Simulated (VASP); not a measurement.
## GeSb4Te7: the relaxed cell at several levels

Wanted: equilibrium cells of GeSb4Te7 at many levels, with their cost. The levels: LDA, PBEsol, PBE, r2SCAN, PBE + D3(BJ), r2SCAN + rVV10, optB88-vdW and RPBE. LASPH is on for some levels and off for others; the table marks which. The start is a computed cell from the Materials Project.

Calculated with VASP 6.6.1; LDA; plane waves and PAW (Ge_d, Sb, Te), in the first sound run; inputs show where later runs differ.

This is a report of a sequence of runs, with most program output left out.

## 1. The structure

Before any relaxation, the start is as follows. It takes space group P-3m1 (No. 164, trigonal). Conventional cell: a = 4.289 Å, b = 4.289 Å, c = 24.638 Å, α = 90.00°, β = 90.00°, γ = 120.00°. Ge has 6 Te at 3.00 Å nearest. Nearest to Sb lie 6 Te at 3.01 to 3.18 Å. Nearest to Sb lie 6 Te at 3.00 to 3.19 Å. Nearest to Te lie 3 Sb at 3.01 Å. Te has 3 Sb at 3.00 Å nearest. Nearest to Te lie 3 Ge at 3.00 Å and 3 Sb at 3.19 Å. Farther neighbours and most contacts between anions are not listed.

As a file:

```xyz
12
Lattice="4.2893 0.0000 0.0000 -2.1447 3.7146 0.0000 0.0000 0.0000 24.6378" Properties=species:S:1:pos:R:3 pbc="T T T"
Ge    0.0000    0.0000   12.3189
Sb    2.1447    1.2382   22.6396
Sb    0.0000    2.4764    8.6171
Sb    0.0000    2.4764    1.9982
Sb    2.1447    1.2382   16.0207
Te    0.0000    2.4764   20.9355
Te    2.1447    1.2382    3.7023
Te    0.0000    0.0000   17.7140
Te    2.1447    1.2382   10.6286
Te    0.0000    2.4764   14.0092
Te    0.0000    0.0000    0.0000
Te    0.0000    0.0000    6.9238
```

## 2. Relaxation with LDA

The start need not lie at this functional's minimum. ISIF = 3 frees volume, shape and positions, and EDIFFG sets the threshold on forces and stress at which the search stops. LDA, the lowest rung, knows the local density alone.

INCAR

```
SYSTEM = GeSb4Te7
PREC = Accurate
ENCUT = 520
EDIFF = 1E-06
NELM = 100
ISMEAR = -1
SIGMA = 0.05
LREAL = .FALSE.
ALGO = Normal
GGA = CA
NBANDS = 50
LORBIT = 11
LWAVE = .FALSE.
LCHARG = .FALSE.
KPAR = 2
NCORE = 4
IBRION = 2
NSW = 60
ISIF = 3
EDIFFG = -0.01
```

POSCAR

```
GeSb4Te7
1.0
    4.2893002584      0.0000000000      0.0000000000
   -2.1446501292      3.7146429882      0.0000000000
    0.0000000000      0.0000000000     24.6377784500
Ge Sb Te
1 4 7
Direct
    0.0000000000      0.0000000000      0.5000000000
    0.6666666700      0.3333333300      0.9188986200
    0.3333333300      0.6666666700      0.3497515000
    0.3333333300      0.6666666700      0.0811013800
    0.6666666700      0.3333333300      0.6502485000
    0.3333333300      0.6666666700      0.8497318700
    0.6666666700      0.3333333300      0.1502681300
    0.0000000000      0.0000000000      0.7189782900
    0.6666666700      0.3333333300      0.4313943000
    0.3333333300      0.6666666700      0.5686057000
    0.0000000000      0.0000000000      0.0000000000
    0.0000000000      0.0000000000      0.2810217100
```

KPOINTS

```
Automatic mesh
0
Gamma
5 5 1
0 0 0
```

Potentials, in the order of the species: Ge_d, Sb and Te (PBE family, release 64).

Launch:

```
$ mpirun -np 8 vasp_std
```

Elapsed: 6.2 min, on 8 MPI ranks of AMD EPYC 7R43, shared host; peak memory 1.4 GiB.

The gap is read on the k-mesh alone, so it is an upper bound where the band edges lie off the mesh. The PAW data sets were made with PBE, though LDA sets exist; this is a small mismatch. After so large a change of volume the plane waves of the start cell no longer fit, so the final stress carries a basis-set error. The run keeps the 12 symmetry operations of its start, so it cannot find a distortion of lower symmetry.

Step by step (22 of 30):

```csv
step,energy less that of the first step (eV),largest force (eV/Å),pressure (GPa),volume (Å³)
1,0.0000,0.0878,-2.46,392.56
2,-0.1061,0.5433,1.51,364.70
4,-0.1685,0.2355,0.00,372.49
5,-0.1790,0.2034,0.01,370.19
7,-0.2119,0.1570,-0.19,367.91
8,-0.2057,0.4756,-0.29,364.34
9,-0.2175,0.3004,-0.07,366.29
11,-0.2525,0.2733,0.03,362.06
12,-0.2580,0.2276,0.45,355.70
13,-0.2640,0.2477,0.28,358.40
15,-0.2725,0.1346,-0.26,361.09
16,-0.2786,0.0799,0.05,359.12
18,-0.2799,0.0467,-0.01,359.61
19,-0.2804,0.0528,-0.06,360.17
20,-0.2813,0.0610,0.05,359.67
22,-0.2823,0.0450,0.03,359.62
23,-0.2829,0.0140,-0.07,360.14
24,-0.2829,0.0145,-0.07,360.19
26,-0.2831,0.0122,0.00,359.79
27,-0.2831,0.0132,0.04,359.60
29,-0.2831,0.0118,0.01,359.71
30,-0.2831,0.0070,0.01,359.73
```

```csv
"conventional cell, symmetrised",before,after,change
a (Å),4.289,4.240,-1.2 %
b (Å),4.289,4.240,-1.2 %
c (Å),24.638,23.107,-6.2 %
volume (Å³/atom),32.71,29.98,-8.4 %
```

The atoms that moved most (Å, as changes of fractional coordinates times the final cell):

```csv
atom,dx,dy,dz,length
Te8,0.000,0.000,0.249,0.249
Te12,0.000,0.000,-0.249,0.249
Te7,0.000,0.000,0.186,0.186
Te6,0.000,0.000,-0.186,0.186
Sb3,0.000,0.000,-0.132,0.132
Sb5,0.000,0.000,0.132,0.132
Sb4,0.000,0.000,0.074,0.074
Sb2,0.000,0.000,-0.074,0.074
```

Final coordinates:

```xyz
12
Lattice="4.2398 0.0000 0.0000 -2.1199 3.6718 0.0000 0.0000 0.0000 23.1071" Properties=species:S:1:pos:R:3 pbc="T T T"
Ge    0.0000    0.0000   11.5536
Sb    2.1199    1.2239   21.1594
Sb    0.0000    2.4479    7.9497
Sb    0.0000    2.4479    1.9477
Sb    2.1199    1.2239   15.1574
Te    0.0000    2.4479   19.4487
Te    2.1199    1.2239    3.6585
Te    0.0000    0.0000   16.8622
Te    2.1199    1.2239    9.9162
Te    0.0000    2.4479   13.1909
Te    0.0000    0.0000    0.0000
Te    0.0000    0.0000    6.2449
```

A gap read on the k-mesh alone can miss the band edges.

This step gave:

```
electrons                       : 76
bands                           : 50
irreducible k-points            : 5
symmetry operations             : 12
free energy (TOTEN)             : -52.6161 eV
energy at zero smearing         : -52.6146 eV
Fermi energy                    : 6.900 eV
pressure                        : 0.01062 GPa
metallic                        : no
valence top at k                : 0, 0, 0
conduction bottom at k          : 0, 0, 0
least direct gap at k           : 0, 0, 0
SCF cycles over all ionic steps : 270
gap on the k-mesh               : 0.3854 eV
least direct gap on the k-mesh  : 0.3854 eV
```

It ends with a largest force of 0.007 eV/Å and a pressure of 0.01 GPa. The conventional cell has a = 4.240 and c = 23.107 Å.

## 3. Relaxation with PBEsol

This step: PBEsol; plane waves and PAW (Ge_d, Sb, Te) (VASP 6.6.1).

PBEsol restores the gradient expansion of exchange and is tuned for the cells of solids.

INCAR: that of step 2 with these lines changed.

```diff
@@ -9,3 +9,3 @@
 ALGO = Normal
-GGA = CA
+GGA = PS
 NBANDS = 50
```

POSCAR is that of step 2.

KPOINTS is that of step 2.

Launch:

```
$ mpirun -np 8 vasp_std
```

Wall time 7 min (8 MPI ranks); peak memory 1.7 GiB.

The PAW data sets were made with PBE, which is usual practice but a small mismatch for other functionals.

The steps of the relaxation (22 of 31):

```csv
step,energy less that of the first step (eV),largest force (eV/Å),pressure (GPa),volume (Å³)
1,0.0000,0.1112,-1.63,392.56
2,-0.0527,0.3585,0.87,373.91
4,-0.0784,0.1673,0.01,378.61
5,-0.0832,0.1255,0.01,377.16
7,-0.0965,0.1026,-0.13,375.97
8,-0.0935,0.3036,-0.28,374.13
10,-0.1030,0.1827,-0.09,374.19
11,-0.1079,0.1872,0.01,372.90
12,-0.1152,0.1952,0.22,370.34
14,-0.1189,0.2063,0.50,367.00
15,-0.1217,0.1992,0.45,366.98
17,-0.1355,0.1389,0.04,366.82
18,-0.1357,0.1298,-0.01,366.80
20,-0.1389,0.0629,0.01,366.68
21,-0.1384,0.1295,0.04,366.51
22,-0.1394,0.0728,0.03,366.61
24,-0.1410,0.0372,-0.06,367.32
25,-0.1411,0.0424,-0.07,367.50
27,-0.1415,0.0447,0.05,366.86
28,-0.1420,0.0309,0.02,367.01
30,-0.1425,0.0178,0.09,366.71
31,-0.1426,0.0100,0.00,367.10
```

```csv
"conventional cell, symmetrised",before,after,change
a (Å),4.289,4.257,-0.7 %
b (Å),4.289,4.257,-0.7 %
c (Å),24.638,23.388,-5.1 %
volume (Å³/atom),32.71,30.59,-6.5 %
```

The atoms that moved most (Å, as changes of fractional coordinates times the final cell):

```csv
atom,dx,dy,dz,length
Te8,0.000,0.000,0.213,0.213
Te12,0.000,0.000,-0.213,0.213
Te7,0.000,0.000,0.155,0.155
Te6,0.000,0.000,-0.155,0.155
Sb5,0.000,0.000,0.113,0.113
Sb3,0.000,0.000,-0.113,0.113
Sb2,0.000,0.000,-0.060,0.060
Sb4,0.000,0.000,0.060,0.060
```

Final coordinates:

```xyz
12
Lattice="4.2573 0.0000 0.0000 -2.1286 3.6869 0.0000 0.0000 0.0000 23.3878" Properties=species:S:1:pos:R:3 pbc="T T T"
Ge    0.0000    0.0000   11.6939
Sb    2.1286    1.2290   21.4314
Sb    0.0000    2.4579    8.0665
Sb    0.0000    2.4579    1.9564
Sb    2.1286    1.2290   15.3213
Te    0.0000    2.4579   19.7182
Te    2.1286    1.2290    3.6696
Te    0.0000    0.0000   17.0287
Te    2.1286    1.2290   10.0447
Te    0.0000    2.4579   13.3431
Te    0.0000    0.0000    0.0000
Te    0.0000    0.0000    6.3591
```

Numbers from this step:

- free energy (TOTEN): -49.34 eV
- energy at zero smearing: -49.34 eV
- Fermi energy: 6.790 eV
- pressure: 9.07e-4 GPa
- SCF cycles over all ionic steps: 275
- gap on the k-mesh: 0.4425 eV
- least direct gap on the k-mesh: 0.4425 eV

It ends at 30.59 Å³/atom, -6.5 % from the start, with 0.00 GPa left. The conventional cell has a = 4.257 and c = 23.388 Å.

## 4. Relaxation with PBE

This step: PBE; plane waves and PAW (Ge_d, Sb, Te) (VASP 6.6.1).

PBE, the usual starting point, adds the gradient of the density.

INCAR: that of step 3 with these lines changed.

```diff
@@ -9,3 +9,3 @@
 ALGO = Normal
-GGA = PS
+GGA = PE
 NBANDS = 50
```

POSCAR is that of step 3.

KPOINTS is that of step 3.

Launch:

```
$ mpirun -np 8 vasp_std
```

Wall time 3 min (8 MPI ranks); peak memory 1.7 GiB.

The bonds form layers, held to each other by dispersion, which PBE lacks, so the spacing between them is unreliable.

Step by step:

```csv
step,energy less that of the first step (eV),largest force (eV/Å),pressure (GPa),volume (Å³)
1,0.0000,0.1100,0.69,392.56
2,-0.0090,0.0930,-0.35,400.62
3,-0.0123,0.0335,0.00,397.81
4,-0.0123,0.0332,-0.01,397.91
5,-0.0128,0.0253,-0.01,398.01
6,-0.0130,0.0228,-0.02,398.15
7,-0.0131,0.0143,0.01,397.94
8,-0.0132,0.0144,0.04,397.72
9,-0.0132,0.0112,0.02,397.86
10,-0.0133,0.0142,0.00,398.05
11,-0.0133,0.0159,0.01,398.08
12,-0.0133,0.0191,-0.01,398.14
13,-0.0133,0.0171,-0.01,398.10
14,-0.0133,0.0165,-0.01,398.09
15,-0.0133,0.0146,0.00,398.11
16,-0.0134,0.0120,0.00,398.18
17,-0.0134,0.0128,0.01,398.31
18,-0.0134,0.0116,0.01,398.27
19,-0.0135,0.0079,0.00,398.38
```

```csv
"conventional cell, symmetrised",before,after,change
a (Å),4.289,4.314,+0.6 %
b (Å),4.289,4.314,+0.6 %
c (Å),24.638,24.723,+0.3 %
volume (Å³/atom),32.71,33.20,+1.5 %
```

The atoms that moved most (Å, as changes of fractional coordinates times the final cell):

```csv
atom,dx,dy,dz,length
Sb4,0.000,0.000,-0.017,0.017
Sb2,0.000,0.000,0.017,0.017
Te6,0.000,0.000,0.014,0.014
Te7,0.000,0.000,-0.014,0.014
Te10,0.000,0.000,-0.006,0.006
Te9,0.000,0.000,0.006,0.006
Te8,0.000,0.000,0.005,0.005
Te12,0.000,0.000,-0.005,0.005
```

The relaxed structure:

```cif
data_structure
_symmetry_space_group_name_H-M 'P 1'
_symmetry_Int_Tables_number 1
_cell_length_a 4.3136
_cell_length_b 4.3136
_cell_length_c 24.7226
_cell_angle_alpha 90.000
_cell_angle_beta 90.000
_cell_angle_gamma 120.000
_cell_volume 398.38
loop_
_atom_site_label
_atom_site_type_symbol
_atom_site_fract_x
_atom_site_fract_y
_atom_site_fract_z
_atom_site_occupancy
Ge1 Ge 0.00000 0.00000 0.50000 1
Sb2 Sb 0.66667 0.33333 0.91959 1
Sb3 Sb 0.33333 0.66667 0.34959 1
Sb4 Sb 0.33333 0.66667 0.08041 1
Sb5 Sb 0.66667 0.33333 0.65041 1
Te6 Te 0.33333 0.66667 0.85029 1
Te7 Te 0.66667 0.33333 0.14971 1
Te8 Te 0.00000 0.00000 0.71918 1
Te9 Te 0.66667 0.33333 0.43165 1
Te10 Te 0.33333 0.66667 0.56835 1
Te11 Te 0.00000 0.00000 0.00000 1
Te12 Te 0.00000 0.00000 0.28082 1
```

It ends at 33.20 Å³/atom, +1.5 % from the start, with 0.00 GPa left. The conventional cell has a = 4.314 and c = 24.723 Å.

## 5. Relaxation with r2SCAN

This step: r2SCAN; plane waves and PAW (Ge_d, Sb, Te) (VASP 6.6.1).

r2SCAN adds the kinetic-energy density, costs more than a GGA and is run with LASPH.

INCAR: that of step 4 with these lines changed.

```diff
@@ -9,3 +9,4 @@
 ALGO = Normal
-GGA = PE
+METAGGA = R2SCAN
+LASPH = .TRUE.
 NBANDS = 50
```

POSCAR is that of step 4.

KPOINTS is that of step 4.

Launch:

```
$ mpirun -np 8 vasp_std
```

Elapsed: 15 min, on 8 MPI ranks; peak memory 2.1 GiB.

The bonds form layers, held to each other by dispersion, which r2SCAN holds only at short range, so the spacing between them may come out too wide.

The steps of the relaxation:

```csv
step,energy less that of the first step (eV),largest force (eV/Å),pressure (GPa),volume (Å³)
1,0.0000,0.0717,-0.05,392.56
2,-0.0011,0.0426,0.06,392.02
3,-0.0012,0.0366,0.10,391.82
4,-0.0019,0.0422,0.00,392.73
5,-0.0020,0.0523,-0.06,393.31
6,-0.0020,0.0480,-0.03,393.09
7,-0.0026,0.0386,-0.03,393.19
8,-0.0035,0.0267,-0.01,393.41
9,-0.0039,0.0622,0.02,393.84
10,-0.0040,0.0488,0.02,393.69
11,-0.0047,0.0426,0.00,394.17
12,-0.0052,0.0420,-0.02,395.01
13,-0.0054,0.0272,0.10,394.80
14,-0.0055,0.0169,0.05,394.88
15,-0.0057,0.0220,-0.03,396.00
16,-0.0057,0.0197,-0.01,395.79
17,-0.0059,0.0145,-0.02,395.93
18,-0.0062,0.0196,-0.04,396.35
19,-0.0063,0.0131,0.00,396.18
20,-0.0063,0.0087,0.03,396.04
```

```csv
"conventional cell, symmetrised",before,after,change
a (Å),4.289,4.284,-0.1 %
b (Å),4.289,4.284,-0.1 %
c (Å),24.638,24.919,+1.1 %
volume (Å³/atom),32.71,33.00,+0.9 %
```

The atoms that moved most (Å, as changes of fractional coordinates times the final cell):

```csv
atom,dx,dy,dz,length
Te12,0.000,0.000,0.059,0.059
Te8,0.000,0.000,-0.059,0.059
Te6,0.000,0.000,0.054,0.054
Te7,0.000,0.000,-0.054,0.054
Sb2,0.000,0.000,0.034,0.034
Sb4,0.000,0.000,-0.034,0.034
Sb3,0.000,0.000,0.033,0.033
Sb5,0.000,0.000,-0.033,0.033
```

The relaxed structure:

```
Ge Sb Te
1.0
     4.28387    0.00000    0.00000
    -2.14193    3.70994    0.00000
     0.00000    0.00000   24.91924
Ge Sb Te
1 4 7
Direct
  0.00000 0.00000 0.50000
  0.66667 0.33333 0.92027
  0.33333 0.66667 0.35109
  0.33333 0.66667 0.07973
  0.66667 0.33333 0.64891
  0.33333 0.66667 0.85192
  0.66667 0.33333 0.14808
  0.00000 0.00000 0.71662
  0.66667 0.33333 0.43252
  0.33333 0.66667 0.56748
  0.00000 0.00000 0.00000
  0.00000 0.00000 0.28338
```

It ends at 33.00 Å³/atom, +0.9 % from the start, with 0.03 GPa left. The conventional cell has a = 4.284 and c = 24.919 Å.

## 6. Relaxation with PBE + D3(BJ)

This step: PBE with D3(BJ); plane waves and PAW (Ge_d, Sb, Te) (VASP 6.6.1).

A dispersion term adds the long-range attraction that semilocal functionals lack. D3 with Becke-Johnson damping keeps a finite attraction at short range.

INCAR: that of step 5 with these lines changed.

```diff
@@ -9,4 +9,4 @@
 ALGO = Normal
-METAGGA = R2SCAN
-LASPH = .TRUE.
+GGA = PE
+IVDW = 12
 NBANDS = 50
```

POSCAR is that of step 5.

KPOINTS is that of step 5.

Launch:

```
$ mpirun -np 8 vasp_std
```

The job ended after 7.9 min (8 MPI ranks; peak memory 1.8 GiB).

It ends at 30.59 Å³/atom, -6.5 % from the start, with -0.01 GPa left. The conventional cell has a = 4.259 and c = 23.374 Å. Against plain PBE, the dispersion term moves a by -1.3 % and c by -5.5 %.

## 7. Relaxation with r2SCAN + rVV10

This step: r2SCAN with rVV10; plane waves and PAW (Ge_d, Sb, Te) (VASP 6.6.1).

LUSE_VDW switches on a nonlocal correlation term for dispersion.

INCAR: that of step 6 with these lines changed.

```diff
@@ -9,4 +9,8 @@
 ALGO = Normal
-GGA = PE
-IVDW = 12
+METAGGA = R2SCAN
+LUSE_VDW = .TRUE.
+IVDW_NL = 2
+BPARAM = 11.95
+CPARAM = 0.0093
+LASPH = .TRUE.
 NBANDS = 50
```

POSCAR is that of step 6.

KPOINTS is that of step 6.

Launch:

```
$ mpirun -np 8 vasp_std
```

Run time: 25 min. Hardware: 8 MPI ranks; peak memory 3.2 GiB.

It ends at 31.95 Å³/atom, -2.3 % from the start, with 0.04 GPa left. The conventional cell has a = 4.271 and c = 24.276 Å. Against plain r2SCAN, the dispersion term moves a by -0.3 % and c by -2.6 %.

## 8. Relaxation with optB88-vdW

This step: optB88-vdW; plane waves and PAW (Ge_d, Sb, Te) (VASP 6.6.1).

optB88-vdW pairs nonlocal correlation with a B88-type exchange refitted to the binding of molecular dimers.

INCAR: that of step 7 with these lines changed.

```diff
@@ -9,7 +9,7 @@
 ALGO = Normal
-METAGGA = R2SCAN
+GGA = BO
+AGGAC = 0
 LUSE_VDW = .TRUE.
-IVDW_NL = 2
-BPARAM = 11.95
-CPARAM = 0.0093
+PARAM1 = 0.1833333333
+PARAM2 = 0.22
 LASPH = .TRUE.
```

POSCAR is that of step 7.

KPOINTS is that of step 7.

Launch:

```
$ mpirun -np 8 vasp_std
```

Run time: 24 min. Hardware: 8 MPI ranks; peak memory 3.8 GiB.

It ends at 32.60 Å³/atom, -0.3 % from the start, with 0.01 GPa left. The conventional cell has a = 4.333 and c = 24.066 Å.

## 9. Relaxation with RPBE

This step: RPBE; plane waves and PAW (Ge_d, Sb, Te) (VASP 6.6.1).

RPBE by itself binds more weakly than PBE and expands cells.

INCAR: that of step 8 with these lines changed.

```diff
@@ -9,8 +9,3 @@
 ALGO = Normal
-GGA = BO
-AGGAC = 0
-LUSE_VDW = .TRUE.
-PARAM1 = 0.1833333333
-PARAM2 = 0.22
-LASPH = .TRUE.
+GGA = RP
 NBANDS = 50
```

POSCAR is that of step 8.

KPOINTS is that of step 8.

Launch:

```
$ mpirun -np 8 vasp_std
```

Run time: 7.6 min. Hardware: 8 MPI ranks; peak memory 1.7 GiB.

The bonds form layers, held to each other by dispersion, which RPBE lacks, so the spacing between them is unreliable.

It ends at 38.90 Å³/atom, +18.9 % from the start, with 0.01 GPa left. The conventional cell has a = 4.346 and c = 28.535 Å.

## 10. The cells as a table

This step: relaxed cells at several levels; plane waves and PAW (VASP 6.6.1).

This step runs nothing: it gathers the runs above.

Lengths are those of the conventional cell; cost is the wall time of each run, as given at its step, times its ranks, without the set-up around it; LASPH differs between rows, which moves results and costs too. Results by level, by row:

```csv
level,volume (Å³/atom),change from the start (%),a (Å),c (Å),cost (core minutes),LASPH
LDA,29.98,-8.4,4.24,23.11,49.6,off
PBEsol,30.59,-6.5,4.257,23.39,55.6,off
PBE,33.2,1.5,4.314,24.72,24.3,off
r2SCAN,33,0.9,4.284,24.92,117,on
PBE + D3(BJ),30.59,-6.5,4.259,23.37,63.3,off
r2SCAN + rVV10,31.95,-2.3,4.271,24.28,199,on
optB88-vdW,32.6,-0.3,4.333,24.07,188,on
RPBE,38.9,18.9,4.346,28.54,60.4,off
```

## 11. Summary of results

| Quantity | Value |
| --- | --- |
| volume, LDA | 29.98 Å³/atom |
| volume, PBEsol | 30.59 Å³/atom |
| volume, PBE | 33.20 Å³/atom |
| volume, r2SCAN | 33.00 Å³/atom |
| volume, PBE + D3(BJ) | 30.59 Å³/atom |
| volume, r2SCAN + rVV10 | 31.95 Å³/atom |
| volume, optB88-vdW | 32.60 Å³/atom |
| volume, RPBE | 38.90 Å³/atom |

For GeSb4Te7 the levels give volumes between 29.98 Å³/atom (LDA) and 38.90 Å³/atom (RPBE), a spread of 29.8 %, while the cost of the finished runs spans a factor of 8.2. The costs hold the number of ionic steps as well as the price of the functional. Adding D3(BJ) to PBE changes the volume by -7.8 % (a by -1.3 % and c by -5.5 %). Adding rVV10 to r2SCAN changes the volume by -3.2 % (a by -0.3 % and c by -2.6 %). The bonds form layers, and the correction acts mostly on one axis: the spacing that dispersion holds. Within 0.02 Å all end in space group P-3m1; the runs can't lower the symmetry of the start. LASPH is on for some levels and off for others, so differences between them are not the functional's alone. Each is a single relaxation on the plane waves of the start cell, so larger changes of volume carry a basis-set error that was not tested here. Zero-point and thermal expansion are not included.

[Lines on the potential files, build, host, timing and source positions are cut from VASP's logs without a mark.]

[Logs are printed without paths, hosts, clocks, repeated set-up lines and the standing remarks that a program may print on its own settings, such as how far it seeks lower states.]

[Hosts, paths, dates, database ids (printed as entryN), source tags and the programs' standing remarks are cut or masked in the printed files.]

[A measured line is paired with the nearest computed mode of its activity, which favours agreement.]

[In band tables of VASP the shares of atoms and orbitals are scaled to a sum of 1 inside the atoms' spheres.]
